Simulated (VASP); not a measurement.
# YRh (Pm-3m) in VASP: a series of runs

The runs below take YRh through single point, with r2SCAN.

All numbers are computed with VASP 6.6.1; they aren't measurements. Logs are shortened: lines on timing, memory, paths and dates and some standing lists are left out, and cuts for length are marked.

### 1 The crystal as given

The structure is cubic, space group Pm-3m (No. 221). The conventional cell has a = 3.417 Å, b = 3.417 Å, c = 3.417 Å, α = 90.00°, β = 90.00°, γ = 90.00°. Y (site symmetry m-3m) is surrounded by 8 Rh at 2.96 Å. Rh (site symmetry m-3m) has 8 Y at 2.96 Å as nearest neighbours.

### 2 Single point, r2SCAN

Contents of POSCAR:

```
YRh
1.0
    3.4166092169      0.0000000000      0.0000000000
    0.0000000000      3.4166092169      0.0000000000
    0.0000000000      0.0000000000      3.4166092169
Y Rh
1 1
Direct
    0.5000000000      0.5000000000      0.5000000000
    0.0000000000      0.0000000000      0.0000000000
```

Contents of INCAR.step1:

```
SYSTEM = YRh
PREC = Accurate
ENCUT = 520
ISMEAR = 0
SIGMA = 0.1
LREAL = .FALSE.
LASPH = .TRUE.
NELM = 100
NBANDS = 20
GGA = PE
ALGO = Normal
EDIFF = 1E-4
LWAVE = .TRUE.
LCHARG = .FALSE.
```

Contents of INCAR.step2:

```
SYSTEM = YRh
PREC = Accurate
ENCUT = 520
EDIFF = 1E-6
ISMEAR = 0
SIGMA = 0.1
LREAL = .FALSE.
LASPH = .TRUE.
NELM = 100
ALGO = Normal
ISIF = 2
LWAVE = .FALSE.
LCHARG = .TRUE.
METAGGA = R2SCAN
LMIXTAU = .TRUE.
LELF = .TRUE.
LVHAR = .TRUE.
NBANDS = 20
ISTART = 1
```

Contents of KPOINTS:

```
Automatic mesh
0
G
  12 12 12
  0 0 0
```

Potentials or basis: VASP PAW PBE potentials, release 64 (Y_sv, Rh_pv).

Started as:

```console
$ cat potpaw_PBE.64/Y_sv/POTCAR potpaw_PBE.64/Rh_pv/POTCAR > POTCAR
$ cp INCAR.step1 INCAR
$ mpirun -np 1 vasp_std > vasp.out
$ cp INCAR.step2 INCAR
$ mpirun -np 1 vasp_std > vasp.out
```

OUTCAR:

```text
SYSTEM = YRh
   PREC = Accurate
   ENCUT = 520
   EDIFF = 1E-6
   ISMEAR = 0
   LREAL = .FALSE.
   LASPH = .TRUE.
   NELM = 100
   ISIF = 2
   METAGGA = R2SCAN
   ISTART = 1

 ion  position               nearest neighbor table
   1  0.500  0.500  0.500-   2 2.96   2 2.96   2 2.96   2 2.96   2 2.96   2 2.96   2 2.96   2 2.96

   2  0.000  0.000  0.000-   1 2.96   1 2.96   1 2.96   1 2.96   1 2.96   1 2.96   1 2.96   1 2.96

  LATTYP: Found a simple cubic cell.
 ALAT       =     3.4166092169

  Lattice vectors:

 A1 = (   3.4166092169,   0.0000000000,   0.0000000000)
 A2 = (   0.0000000000,   3.4166092169,   0.0000000000)
 A3 = (   0.0000000000,   0.0000000000,   3.4166092169)

Analysis of symmetry for initial positions (statically):
=====================================================================
 Subroutine PRICEL returns:
 Original cell was already a primitive cell.

 Routine SETGRP: Setting up the symmetry group for a
 simple cubic supercell.

 Subroutine GETGRP returns: Found 48 space group operations
 (whereof 48 operations were pure point group operations)
 out of a pool of 48 trial point group operations.

The static configuration has the point symmetry O_h .

Analysis of symmetry for dynamics (positions and initial velocities):
=====================================================================
 Subroutine PRICEL returns:
 Original cell was already a primitive cell.

 Routine SETGRP: Setting up the symmetry group for a
 simple cubic supercell.

 Subroutine GETGRP returns: Found 48 space group operations
 (whereof 48 operations were pure point group operations)
 out of a pool of 48 trial point group operations.

The dynamic configuration has the point symmetry O_h .

 Subroutine INISYM returns: Found 48 space group operations
 (whereof 48 operations are pure point group operations),
 and found     1 'primitive' translations

----------------------------------------------------------------------------------------

                                     Primitive cell

  volume of cell :      39.8828

  direct lattice vectors                    reciprocal lattice vectors
     3.416609217  0.000000000  0.000000000     0.292687848  0.000000000  0.000000000
     0.000000000  3.416609217  0.000000000     0.000000000  0.292687848  0.000000000
     0.000000000  0.000000000  3.416609217     0.000000000  0.000000000  0.292687848

  length of vectors
     3.416609217  3.416609217  3.416609217     0.292687848  0.292687848  0.292687848

  position of ions in fractional coordinates (direct lattice)
     0.500000000  0.500000000  0.500000000
     0.000000000  0.000000000  0.000000000

  ion indices of the primitive-cell ions
   primitive index   ion index
                 1           1
                 2           2

----------------------------------------------------------------------------------------

 KPOINTS: Automatic mesh

Automatic generation of k-mesh.
 Grid dimensions read from file:
 generate k-points for:   12   12   12

 Generating k-lattice:

  Cartesian coordinates                     Fractional coordinates (reciprocal lattice)
     0.024390654  0.000000000  0.000000000     0.083333333  0.000000000  0.000000000
     0.000000000  0.024390654  0.000000000     0.000000000  0.083333333  0.000000000
     0.000000000  0.000000000  0.024390654     0.000000000  0.000000000  0.083333333

  Length of vectors
     0.024390654  0.024390654  0.024390654

  Shift w.r.t. Gamma in fractional coordinates (k-lattice)
     0.000000000  0.000000000  0.000000000

 Subroutine IBZKPT returns following result:
 ===========================================

 Found     84 irreducible k-points:

 Following reciprocal coordinates:
            Coordinates               Weight
  0.000000  0.000000  0.000000      1.000000
  0.083333  0.000000  0.000000      6.000000
  0.166667  0.000000  0.000000      6.000000
  0.250000  0.000000  0.000000      6.000000
  0.333333  0.000000  0.000000      6.000000
  0.416667  0.000000  0.000000      6.000000
[... 16 lines left out ...]
  0.333333  0.333333  0.000000     12.000000
  0.416667  0.333333  0.000000     24.000000
 [... further k-points ...]
   k-points           NKPTS =     84   k-points in BZ     NKDIM =     84   number of bands    NBANDS=     20
   number of dos      NEDOS =    301   number of ions     NIONS =      2
   total plane-waves  NPLWV =  21952
   dimension x,y,z NGX =    28 NGY =   28 NGZ =   28
   dimension x,y,z NGXF=    56 NGYF=   56 NGZF=   56
   ions per type =               1   1
   NGX,Y,Z   is equivalent  to a cutoff of  13.62, 13.62, 13.62 a.u.
   NGXF,Y,Z  is equivalent  to a cutoff of  27.25, 27.25, 27.25 a.u.
 SYSTEM =  YRh
   PREC   = accura    normal or accurate (medium, high low for compatibility)
   ISTART =      1    job   : 0-new  1-cont  2-samecut
   ICHARG =      0    charge: 1-file 2-atom 10-const
   ISPIN  =      1    spin polarized calculation?
   LNONCOLLINEAR =      F non collinear calculations
   LSORBIT =      F    spin-orbit coupling
   LASPH  =      T    aspherical Exc in radial PAW
   ENCUT  =  520.0 eV  38.22 Ry    6.18 a.u.   6.35  6.35  6.35*2*pi/ulx,y,z
   NELM   =    100;   NELMIN=  2; NELMDL=  0     # of ELM steps
   EDIFF  = 0.1E-05   stopping-criterion for ELM
   LREAL  =      F    real-space projection
   EDIFFG = 0.1E-04   stopping-criterion for IOM
   NSW    =      0    number of steps for IOM
   IBRION =     -1    ionic relax: 0-MD 1-quasi-New 2-CG
   NFREE  =      0    steps in history (QN), initial steepest desc. (CG)
   ISIF   =      2    stress and relaxation
   ISYM   =      2    0-nonsym 1-usesym 2-fastsym
   POTIM  = 0.5000    time-step for ionic-motion
   TEBEG  =    0.0;   TEEND  =   0.0 temperature during run
   PSTRESS=    0.0 pullay stress
   NELECT =      26.0000    total number of electrons
   NUPDOWN=      -1.0000    fix difference up-down
   EMIN   =  10.00;   EMAX   =-10.00  energy-range for DOS
   EFERMI =   0.00;   METHOD = LEGACY
   ISMEAR =     0;   SIGMA  =   0.10  broadening in eV -4-tet -1-fermi 0-gaus
   EFERMI_NEDOS =   21; number of points for ismear=-14 and -15
   IALGO  =     38    algorithm
   IMIX   =      4    mixing-type and parameters
     AMIX     =   0.40;   BMIX     =  1.00
     AMIX_MAG =   1.60;   BMIX_MAG =  1.00
  volume/ion in A,a.u.               =      19.94       134.57
  Fermi-wavevector in a.u.,A,eV,Ry     =   1.419506  2.682478 27.415712  2.014998
  Thomas-Fermi vector in A             =   2.540520
   LORBIT       =      0    0 simple, 1 ext, 2 COOP (PROOUT), +10 PAW based schemes
   METAGGA = R2SCAN    functional components
   LHFCALC =     F    Hartree Fock is set to
   AEXX    =    0.0000 exact exchange contribution
   IVDW    =     0    specifies the selected vdW correction
   LEPSILON=     F    determine dielectric tensor
   LRPA    =     F    only Hartree local field effects (RPA)
 non-spin polarized calculation
 Gauss-broadening in eV      SIGMA  =   0.10
  energy-cutoff  :      520.00
  volume of cell :       39.88
 maximum number of plane-waves:      1108
 NGX is ok and might be reduce to    28
   NGX = 13   NGY = 13   NGZ = 13

 number of electron      26.0000003 magnetization

 Free energy of the ion-electron system (eV)
  ---------------------------------------------------
  ext. energy  EPLUGINS =         0.00000000
  ---------------------------------------------------
  free energy    TOTEN  =       -46.21178463 eV

  energy without entropy =      -46.20516984  energy(sigma->0) =      -46.20847724

 E-fermi :   6.6896     XC(G=0): -12.4870

 val. band max:        6.6827545545   @ k =   0.5000   0.2500   0.2500
 cond. band min:       6.6927455441   @ k =   0.5000   0.3333   0.1667
 fundamental gap:      0.0099909896
 Fermi energy:         6.6896016833

 k-point     1 :       0.0000    0.0000    0.0000
  band No.  band energies     occupation
      1     -40.7023      2.00000
      2     -40.7023      2.00000
      3     -40.7023      2.00000
      4     -37.0786      2.00000
      5     -16.2282      2.00000
      6     -16.2282      2.00000
[... 12 lines left out ...]
     19      14.9204      0.00000
     20      14.9204      0.00000

 k-point     2 :       0.0833    0.0000    0.0000
  band No.  band energies     occupation
      1     -40.7051      2.00000
      2     -40.7021      2.00000
      3     -40.7021      2.00000
      4     -37.0748      2.00000
      5     -16.2666      2.00000
      6     -16.2262      2.00000
[... 12 lines left out ...]
     19      14.5441      0.00000
     20      15.6380      0.00000

 k-point     3 :       0.1667    0.0000    0.0000
  band No.  band energies     occupation
      1     -40.7129      2.00000
      2     -40.7015      2.00000
      3     -40.7015      2.00000
      4     -37.0644      2.00000
      5     -16.3700      2.00000
      6     -16.2206      2.00000
[... 12 lines left out ...]
     19      13.7515      0.00000
     20      16.9629      0.00000

 k-point     4 :       0.2500    0.0000    0.0000
  band No.  band energies     occupation
      1     -40.7234      2.00000
      2     -40.7007      2.00000
      3     -40.7007      2.00000
      4     -37.0501      2.00000
      5     -16.5079      2.00000
      6     -16.2130      2.00000
[... 12 lines left out ...]
     19      13.1735      0.00000
     20      18.4383      0.00000

 k-point     5 :       0.3333    0.0000    0.0000
  band No.  band energies     occupation
      1     -40.7340      2.00000
      2     -40.6999      2.00000
      3     -40.6999      2.00000
      4     -37.0358      2.00000
      5     -16.6421      2.00000
      6     -16.2054      2.00000
[... 12 lines left out ...]
     19      13.2235      0.00000
     20      19.9674      0.00000

 k-point     6 :       0.4167    0.0000    0.0000
  band No.  band energies     occupation
      1     -40.7417      2.00000
      2     -40.6993      2.00000
      3     -40.6993      2.00000
      4     -37.0253      2.00000
      5     -16.7382      2.00000
      6     -16.1998      2.00000
[... 12 lines left out ...]
     19      13.6947      0.00000
     20      19.9511      0.00000

 k-point     7 :       0.5000    0.0000    0.0000
  band No.  band energies     occupation
      1     -40.7445      2.00000
      2     -40.6991      2.00000
      3     -40.6991      2.00000
      4     -37.0215      2.00000
      5     -16.7730      2.00000
      6     -16.1978      2.00000
[... 12 lines left out ...]
     19      13.9845      0.00000
     20      19.8970      0.00000
[... 277 lines left out ...]
 k-point    20 :       0.3333    0.2500    0.0000
  band No.  band energies     occupation
      1     -40.7296      2.00000
      2     -40.7177      2.00000
      3     -40.6984      2.00000
      4     -37.0183      2.00000
      5     -16.5978      2.00000
      6     -16.4507      2.00000
[... 12 lines left out ...]
     19      13.8124      0.00000
     20      17.3325      0.00000

 k-point    21 :       0.4167    0.2500    0.0000
  band No.  band energies     occupation
      1     -40.7363      2.00000
      2     -40.7166      2.00000
      3     -40.6979      2.00000
      4     -37.0105      2.00000
      5     -16.6854      2.00000
      6     -16.4390      2.00000
[... 12 lines left out ...]
     19      13.7841      0.00000
     20      17.9129      0.00000

 k-point    22 :       0.5000    0.2500    0.0000
  band No.  band energies     occupation
      1     -40.7388      2.00000
      2     -40.7161      2.00000
      3     -40.6977      2.00000
      4     -37.0076      2.00000
      5     -16.7173      2.00000
      6     -16.4345      2.00000
[... 12 lines left out ...]
     19      13.8648      0.00000
     20      18.3167      0.00000

 k-point    23 :       0.3333    0.3333    0.0000
  band No.  band energies     occupation
      1     -40.7285      2.00000
      2     -40.7254      2.00000
      3     -40.6977      2.00000
      4     -37.0095      2.00000
      5     -16.5874      2.00000
      6     -16.5573      2.00000
[... 12 lines left out ...]
     19      13.6789      0.00000
     20      17.2957      0.00000

 k-point    24 :       0.4167    0.3333    0.0000
  band No.  band energies     occupation
      1     -40.7337      2.00000
      2     -40.7252      2.00000
      3     -40.6972      2.00000
      4     -37.0031      2.00000
      5     -16.6589      2.00000
      6     -16.5545      2.00000
[... 12 lines left out ...]
     19      13.6389      0.00000
     20      17.5443      0.00000

 [... further k-points ...]
[... 5 lines left out ...]
  --------------------------------------------------------------------------------------
  -------------------------------------------------------------------------------------
  Total        0.0571909      0.0571909      0.0571909     -0.0000000      0.0000000     -0.0000000
  in kB        2.2974779      2.2974779      2.2974779     -0.0000000      0.0000000     -0.0000000
  external PRESSURE =       2.2974779 kB  Pullay stress =       0.0000000 kB

 VOLUME and BASIS-vectors are now :
 -----------------------------------------------------------------------------
  energy-cutoff  :      520.00
  volume of cell :       39.88
      direct lattice vectors                 reciprocal lattice vectors
     3.416609217  0.000000000  0.000000000     0.292687848  0.000000000  0.000000000
     0.000000000  3.416609217  0.000000000     0.000000000  0.292687848  0.000000000
     0.000000000  0.000000000  3.416609217     0.000000000  0.000000000  0.292687848

 POSITION                                       TOTAL-FORCE (eV/Angst)
 -----------------------------------------------------------------------------------
      1.70830      1.70830      1.70830         0.000000      0.000000      0.000000
      0.00000      0.00000      0.00000         0.000000      0.000000      0.000000
 -----------------------------------------------------------------------------------
    total drift:                               -0.000000      0.000000      0.000000

  FREE ENERGIE OF THE ION-ELECTRON SYSTEM (eV)
  ---------------------------------------------------
  free  energy   TOTEN  =       -46.2117846304 eV

  energy  without entropy=      -46.2051698439  energy(sigma->0) =      -46.20847724
```

It took 2.4 min on 1 thread of Intel Xeon Platinum 8488C (Sapphire Rapids), shared host; peak memory 0.23 GiB.

What came out:

```
Free energy            : -46.2118 eV
Pressure               : 0.2 GPa
Band gap on the k mesh : none (metal or under the smearing width)
```

Levels at points of the mesh, in eV from the Fermi level:
| k point | band 9 | band 10 | band 11 | band 12 | band 13 | band 14 | band 15 | band 16 | band 17 | band 18 |
| --- | --- | --- | --- | --- | --- | --- | --- | --- | --- | --- |
| (0.00, 0.00, 0.00) | -4.04 | -4.04 | -1.81 | -1.81 | -1.81 | 2.46 | 2.46 | 6.16 | 6.16 | 6.16 |
| (0.50, 0.00, 0.00) | -3.04 | -2.46 | -2.00 | -2.00 | -1.49 | 0.41 | 0.62 | 2.52 | 2.52 | 5.34 |
| (0.50, 0.50, 0.00) | -3.92 | -2.79 | -2.79 | -0.68 | 0.29 | 1.73 | 1.73 | 3.11 | 5.58 | 5.58 |
| (0.50, 0.50, 0.50) | -2.64 | -2.64 | -1.05 | -1.05 | -1.05 | -0.63 | -0.63 | 5.19 | 7.10 | 7.10 |

Caveat: the PAW data sets were made with another functional, which shifts forces and pressure a little.

(Part 1 of 2 ends here.)
